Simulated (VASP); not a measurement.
Input of a VASP 6.6.1 run:

File INCAR:

```
SYSTEM = ZnGa3
ALGO = Fast
EDIFF = 1E-7
ENCUT = 520
GGA = PS
ISIF = 2
ISMEAR = 0
LASPH = .TRUE.
LCHARG = .FALSE.
LREAL = .FALSE.
LWAVE = .FALSE.
NBANDS = 34
NELM = 80
PREC = Accurate
SIGMA = 0.1
```

KPOINTS

```
k-points
0
G
  10 10 10
  0 0 0
```

Contents of POSCAR:

```
ZnGa3
1.0
    4.0615197608      0.0000000000      0.0000000000
    0.0000000000      4.0615197608      0.0000000000
    0.0000000000      0.0000000000      4.0615197608
Zn Ga
1 3
Direct
    0.0000000000      0.0000000000      0.0000000000
    0.0000000000      0.5000000000      0.5000000000
    0.5000000000      0.0000000000      0.5000000000
    0.5000000000      0.5000000000      0.0000000000
```

Potentials or basis: VASP PAW PBE potentials, release 64 (Zn, Ga_d).

Run with:

```sh
$ cat potpaw_PBE.64/Zn/POTCAR potpaw_PBE.64/Ga_d/POTCAR > POTCAR
$ mpirun -np 1 vasp_std > vasp.out
```

(1) What does it give for the pressure?

(2) What does it give for the band gap on the k mesh?

Answers

(1) 0.1 GPa.

(2) zero (an odd number of electrons rules out a gap without spin polarisation).

Caveat: the PAW data sets were made with another functional, which shifts forces and pressure a little.

The PBEsol single point behind this (4 atoms in its input) needed 70 s (wall time) on one MPI rank of AMD EPYC 9R45 (Zen 5). The host was shared with other jobs.
